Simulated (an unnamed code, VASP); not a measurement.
# Cross-check of HfS2 between VASP and the unnamed code, part 2 of 2

Aim: how closely do two programs agree when they are given the same cell, functional and k mesh? Of the first pair: The cell is taken from a series of runs on this material, whose earlier steps may have relaxed, scaled, displaced or heated it; both programs get it as it stands.

VASP 6.6.1 and the unnamed code.

So far: Set-up; the unnamed code: relaxation of cell and atoms, PBE with D3(BJ), pair 1; VASP: relaxation of cell and atoms, PBE with D3(BJ), pair 1; Side by side; the unnamed code: relaxation of cell and atoms, PBE with D3(BJ), pair 2.

**6. VASP: relaxation of cell and atoms, PBE with D3(BJ), pair 2**

Level of this step: PBE with D3(BJ); plane waves and PAW (S, Hf_pv) (VASP).

The same cell, functional and mesh now go to VASP, with its own data sets.

File INCAR:

```
SYSTEM = HfS2
PREC = Accurate
ENCUT = 500
EDIFF = 1E-07
NELM = 120
ISMEAR = 0
SIGMA = 0.01
LREAL = .FALSE.
ALGO = Normal
GGA = PE
IVDW = 12
NBANDS = 17
LASPH = .TRUE.
LORBIT = 11
LWAVE = .FALSE.
LCHARG = .FALSE.
ISIF = 3
IBRION = 2
NSW = 80
EDIFFG = -0.005
GGA_COMPAT = .FALSE.
NELMIN = 4
EFERMI = MIDGAP
KPAR = 2
```

File POSCAR:

```
HfS2
1.0
    3.6060430000      0.0000000000      0.0000000000
   -1.8030210000      3.1229250000      0.0000000000
    0.0000000000      0.0000000000      5.7679270000
S Hf
2 1
Direct
    0.6666664818      0.3333333333      0.7475241972
    0.3333332409      0.6666666667      0.2524758028
    0.0000000000      0.0000000000      0.0000000000
```

File KPOINTS:

```
Automatic mesh
0
Gamma
12 12 8
0 0 0
```

Potentials, in the order of the species: S and Hf_pv (PBE family, release 64).

Run with:

```console
$ mpirun -np 2 vasp_std
```

Numbers of over 12 decimals in the logs are rounded to 6 here.

Output:

```text
[... set-up lines as in an earlier step ...]
 entering main loop
       N       E                     dE             d eps       ncg     rms          rms(c)
DAV:   1     0.914817206807E+02    0.91482E+02   -0.10906E+04  4454   0.112E+03
DAV:   2    -0.194121176402E+02   -0.11089E+03   -0.10809E+03  5839   0.239E+02
DAV:   3    -0.245742232900E+02   -0.51621E+01   -0.51479E+01  6052   0.457E+01
DAV:   4    -0.246324496310E+02   -0.58226E-01   -0.58198E-01  6227   0.566E+00
[...]
DAV:  13    -0.228647821778E+02   -0.17115E-05   -0.54217E-06  6016   0.137E-02    0.433E-03
DAV:  14    -0.228647823733E+02   -0.19554E-06   -0.49684E-07  5707   0.418E-03    0.399E-03
DAV:  15    -0.228647824074E+02   -0.34101E-07   -0.37533E-08  3662   0.111E-03
   1 F= -.23887042E+02 E0= -.23887042E+02  d E =-.238870E+02
[...]
2 F= -.23886411E+02 E0= -.23886411E+02  d E =0.631481E-03
[...]
3 F= -.23887754E+02 E0= -.23887754E+02  d E =-.711968E-03
[...]
4 F= -.23887754E+02 E0= -.23887754E+02  d E =-.711841E-03
[...]
5 F= -.23887767E+02 E0= -.23887767E+02  d E =-.133860E-04
 trial-energy change:   -0.000013  1 .order   -0.000014   -0.000019   -0.000009
 step:   1.7207(harm=  1.7207)  dis= 0.00080  next Energy=   -23.887772 (dE=-0.181E-04)
 reached required accuracy - stopping structural energy minimisation
```

Hardware: 2 MPI ranks of AMD EPYC 9R45 (Zen 5), shared host.

OUTCAR, selected parts (step 6):

```text
 Edisp (eV)   -1.02762

 Edisp (eV)   -1.02788

  Total      -0.01016    -0.01016     0.00158    -0.00000    -0.00000     0.00000
  in kB      -0.25186    -0.25186     0.03911    -0.00000    -0.00000     0.00000
  external pressure =       -0.15 kB  Pullay stress =        0.00 kB

 POSITION                                       TOTAL-FORCE (eV/Angst)
 -----------------------------------------------------------------------------------
      1.79947      1.03892      4.30745         0.000000     -0.000000     -0.004995
     -0.00000      2.07784      1.45363        -0.000000      0.000000      0.004995
      1.79947      3.11677      0.00000        -0.000000      0.000000     -0.000000
 -----------------------------------------------------------------------------------
    total drift:                                0.000522     -0.000000      0.000000

  FREE ENERGIE OF THE ION-ELECTRON SYSTEM (eV)
  ---------------------------------------------------
  free  energy   TOTEN  =       -23.8877674453 eV

  energy  without entropy=      -23.8877674453  energy(sigma->0) =      -23.88776745

[... 1 part as in an earlier step ...]

[... 3 further parts left out ...]
[key lines of the parts left out:]
E-fermi :   4.1911
```

**7. Differences**

What differs besides the data sets and the points named for the pairs above, as far as they apply: the data sets hold 38 valence electrons in the unnamed code (on its PAW soft_1 files) and 22 in VASP. Total energies have different zeros and are not compared.

Compared:

| quantity | unnamed code | VASP | difference |
| --- | --- | --- | --- |
| volume (Å³) | 64.94 | 64.62 | +0.50 % |
| edge a after relaxation, in the typed setting (Å) | 3.606 | 3.599 | +0.19 % |
| edge c after relaxation, in the typed setting (Å) | 5.768 | 5.761 | +0.12 % |

**8. The unnamed code: relaxation, PBE with D3(BJ)**

The two programs are compared at the cell with which this relaxation starts, whose forces are those of its first step.

The structure compared here is the start of the unnamed-code relaxation; VASP solves that cell, so the two are compared at the walk's first step.

File input.yaml:

```yaml
crystal:
  lattice:
    - [3.4614497698, 0.0, 0.0]
    - [-1.7307248849, 2.9977034345, 0.0]
    - [0.0, 0.0, 5.8247136929]
  atoms:
    - { symbol: S, position: [0.6666666667, 0.3333333333, 0.7417339041] }
    - { symbol: S, position: [0.3333333333, 0.6666666667, 0.2582660959] }
    - { symbol: Hf, position: [0.0, 0.0, 0.0] }
kpoints:
  mp_grid: { grid: [12, 12, 8] }
hamiltonian:
  xc: pbe
  dispersion: d3bj
  pseudopotentials: { kind: paw, paw: { folder: soft_1 } }
scf:
  occupations: { method: gaussian, width: 0.02 }
output:
  forces: true
  stress: true
  eigenvalues: true
relax:
  adjacent_minimum: "off"
  f_tol: 0.001
  max_steps: 60
  cell: { stress_tol: 0.01, fix: [a, b, gamma] }
```

Run with:

```console
$ dft run input.yaml --threads 4 --pin off --max-ram 10240MiB --backend cpu --events-out ev --progress --plain --runs-dir out
```

Output:

```text
[...]
Crystal: 3 atoms, lattice volume = 60.440 Å³
Basis set: ecut = 420 eV, 1153 PW (Γ), exchange–correlation on 48×48×80 points (8 copies of the dense FFT grid, shifted against one another)
Bands: 23, of which v1, the nominal top of the filled ones, is band 19 counted from 1 (18 counted from 0)
Symmetry: 12 space group operations
[...]
k-points: 131 of 1152
[...]
k-point 130: bands = [... 15 lower, 6.1313, 7.3902, 7.8654, 7.8654, 13.1040, 13.1040, 13.2335, 16.7493]
--- Relaxed structure (4 steps of the walk, 4 accepted, 1 SCFs on fresh bases) ---
[...]
cell:  # Å, volume = 60.6003 Å³
    - [3.461450, 0, 0]
    - [-1.730725, 2.997703, 0]
    - [0, 0, 5.840203]
  atoms:
    - { symbol: S, position: [0.666667, 0.333333, 0.739764] }
    - { symbol: S, position: [0.333333, 0.666667, 0.260236] }
    - { symbol: Hf, position: [0, 0, 0] }
[key lines of the parts left out:]
SCF converged after 8 iterations
Free energy (F): -17531.889288 eV
Fermi energy:    10.338822 eV
P = ⅓ Tr σ = 5.2057 GPa (52.057 kbar)
```

The job ended after 11 s (4 threads of Arm Neoverse V2, shared host; peak memory 0.47 GiB).

**9. VASP: single point, PBE with D3(BJ), start cell**

The same cell, functional, mesh and smearing now go to VASP, with its own data sets.

File INCAR:

```
SYSTEM = HfS2
PREC = Accurate
ENCUT = 400
EDIFF = 1E-06
NELM = 120
ISMEAR = 0
SIGMA = 0.02
LREAL = .FALSE.
ALGO = Normal
GGA = PE
IVDW = 12
NBANDS = 17
LASPH = .TRUE.
LORBIT = 11
LWAVE = .FALSE.
LCHARG = .FALSE.
ISIF = 2
GGA_COMPAT = .FALSE.
EFERMI = MIDGAP
KPAR = 2
```

File POSCAR:

```
HfS2
1.0
    3.4614500000      0.0000000000      0.0000000000
   -1.7307250000      2.9977030000      0.0000000000
    0.0000000000      0.0000000000      5.8247140000
S Hf
2 1
Direct
    0.6666666111      0.3333332221      0.7417339289
    0.3333333889      0.6666667779      0.2582660711
    0.0000000000      0.0000000000      0.0000000000
```

KPOINTS is that of step 6.

Run with:

```console
$ mpirun -np 2 vasp_std
```

Output:

```text
[... set-up lines as in an earlier step ...]
 entering main loop
       N       E                     dE             d eps       ncg     rms          rms(c)
DAV:   1     0.804247326483E+02    0.80425E+02   -0.97083E+03  4470   0.948E+02
DAV:   2    -0.200513953961E+02   -0.10048E+03   -0.98267E+02  5987   0.224E+02
DAV:   3    -0.241549326296E+02   -0.41035E+01   -0.40926E+01  5791   0.411E+01
DAV:   4    -0.242007479716E+02   -0.45815E-01   -0.45794E-01  6274   0.509E+00
[...]
DAV:  12    -0.226720515105E+02    0.43070E-04   -0.13835E-04  5115   0.669E-02    0.578E-02
DAV:  13    -0.226720524791E+02   -0.96860E-06   -0.12284E-05  6249   0.210E-02    0.657E-03
DAV:  14    -0.226720527577E+02   -0.27859E-06   -0.12027E-06  4287   0.698E-03
   1 F= -.23775565E+02 E0= -.23775565E+02  d E =-.182209E-58
```

Hardware: 2 MPI ranks of AMD EPYC 9R45 (Zen 5), shared host.

From OUTCAR (step 9):

```text
 Edisp (eV)   -1.10351

  Total       3.06558     3.06557     0.41756    -0.00000     0.00000    -0.00000
  in kB      81.26459    81.26456    11.06911    -0.00000     0.00000    -0.00000
  external pressure =       57.87 kB  Pullay stress =        0.00 kB

 POSITION                                       TOTAL-FORCE (eV/Angst)
 -----------------------------------------------------------------------------------
      1.73073      0.99923      4.32039         0.000000     -0.000000     -0.154445
     -0.00000      1.99847      1.50433        -0.000000      0.000000      0.154445
      0.00000      0.00000      0.00000        -0.000000      0.000000     -0.000000
 -----------------------------------------------------------------------------------
    total drift:                               -0.000000     -0.000000     -0.000000

  FREE ENERGIE OF THE ION-ELECTRON SYSTEM (eV)
  ---------------------------------------------------
  free  energy   TOTEN  =       -23.7755647952 eV

  energy  without entropy=      -23.7755647952  energy(sigma->0) =      -23.77556480

[... 1 part as in an earlier step ...]

[... 2 further parts left out ...]
[key lines of the parts left out:]
E-fermi :   4.6467
```

The run ends at a pressure of 5.79 GPa, with forces up to 0.15 eV/Å.

**10. Differences**

What differs besides the data sets and the points named for the pairs above, as far as they apply: the data sets hold 38 valence electrons in the unnamed code (on its PAW soft_1 files) and 22 in VASP; the cutoff is 420 eV in the unnamed code and 400 eV in VASP. Total energies have different zeros and are not compared.

Forces (eV/Å; atoms numbered as in POSCAR):

| atom | unnamed code x, y, z | VASP x, y, z |
| --- | --- | --- |
| S1 | 0.000, 0.000, -0.220 | 0.000, 0.000, -0.154 |
| S2 | 0.000, 0.000, 0.220 | 0.000, 0.000, 0.154 |
| Hf3 | 0.000, 0.000, 0.000 | 0.000, 0.000, 0.000 |

The forces differ by 31 meV/Å r.m.s., which is 42.6 % of the r.m.s. force of 0.073 eV/Å (both taken over all components).

**11. Summary of results**

| Property | Result |
| --- | --- |
| difference in volume (relaxation of cell and atoms, PBE with D3(BJ), pair 1) | 0.53 % |
| difference in volume (relaxation of cell and atoms, PBE with D3(BJ), pair 2) | 0.50 % |
| r.m.s. force difference (single point, PBE with D3(BJ), start cell) | 31 meV/Å |

In words: The r.m.s. force difference is 31 meV/Å (single point, PBE with D3(BJ), start cell), beyond the 12 meV/Å picked in this series as the mark of a large difference. The data sets hold unlike numbers of valence electrons (38 in the unnamed code and 22 in VASP), so part of the differences may come from the potentials. What causes the difference of the single point, PBE with D3(BJ), start cell pair stays open here. 2 further pairs of this series are not shown here. Such differences can come from data sets, numerical settings and the points named under the comparisons, not from the functional's error against experiment.

[Lines on the potential files, build, host, timing and source positions are cut from VASP's logs without a mark.]

[Logs are printed without paths, hosts, clocks, repeated set-up lines and the standing remarks that a program may print on its own settings, such as how far it seeks lower states.]

[Hosts, paths, dates, database ids (printed as entryN), source tags and the programs' standing remarks are cut or masked in the printed files.]

[VASP runs that did not converge can be left out without a line of their own.]
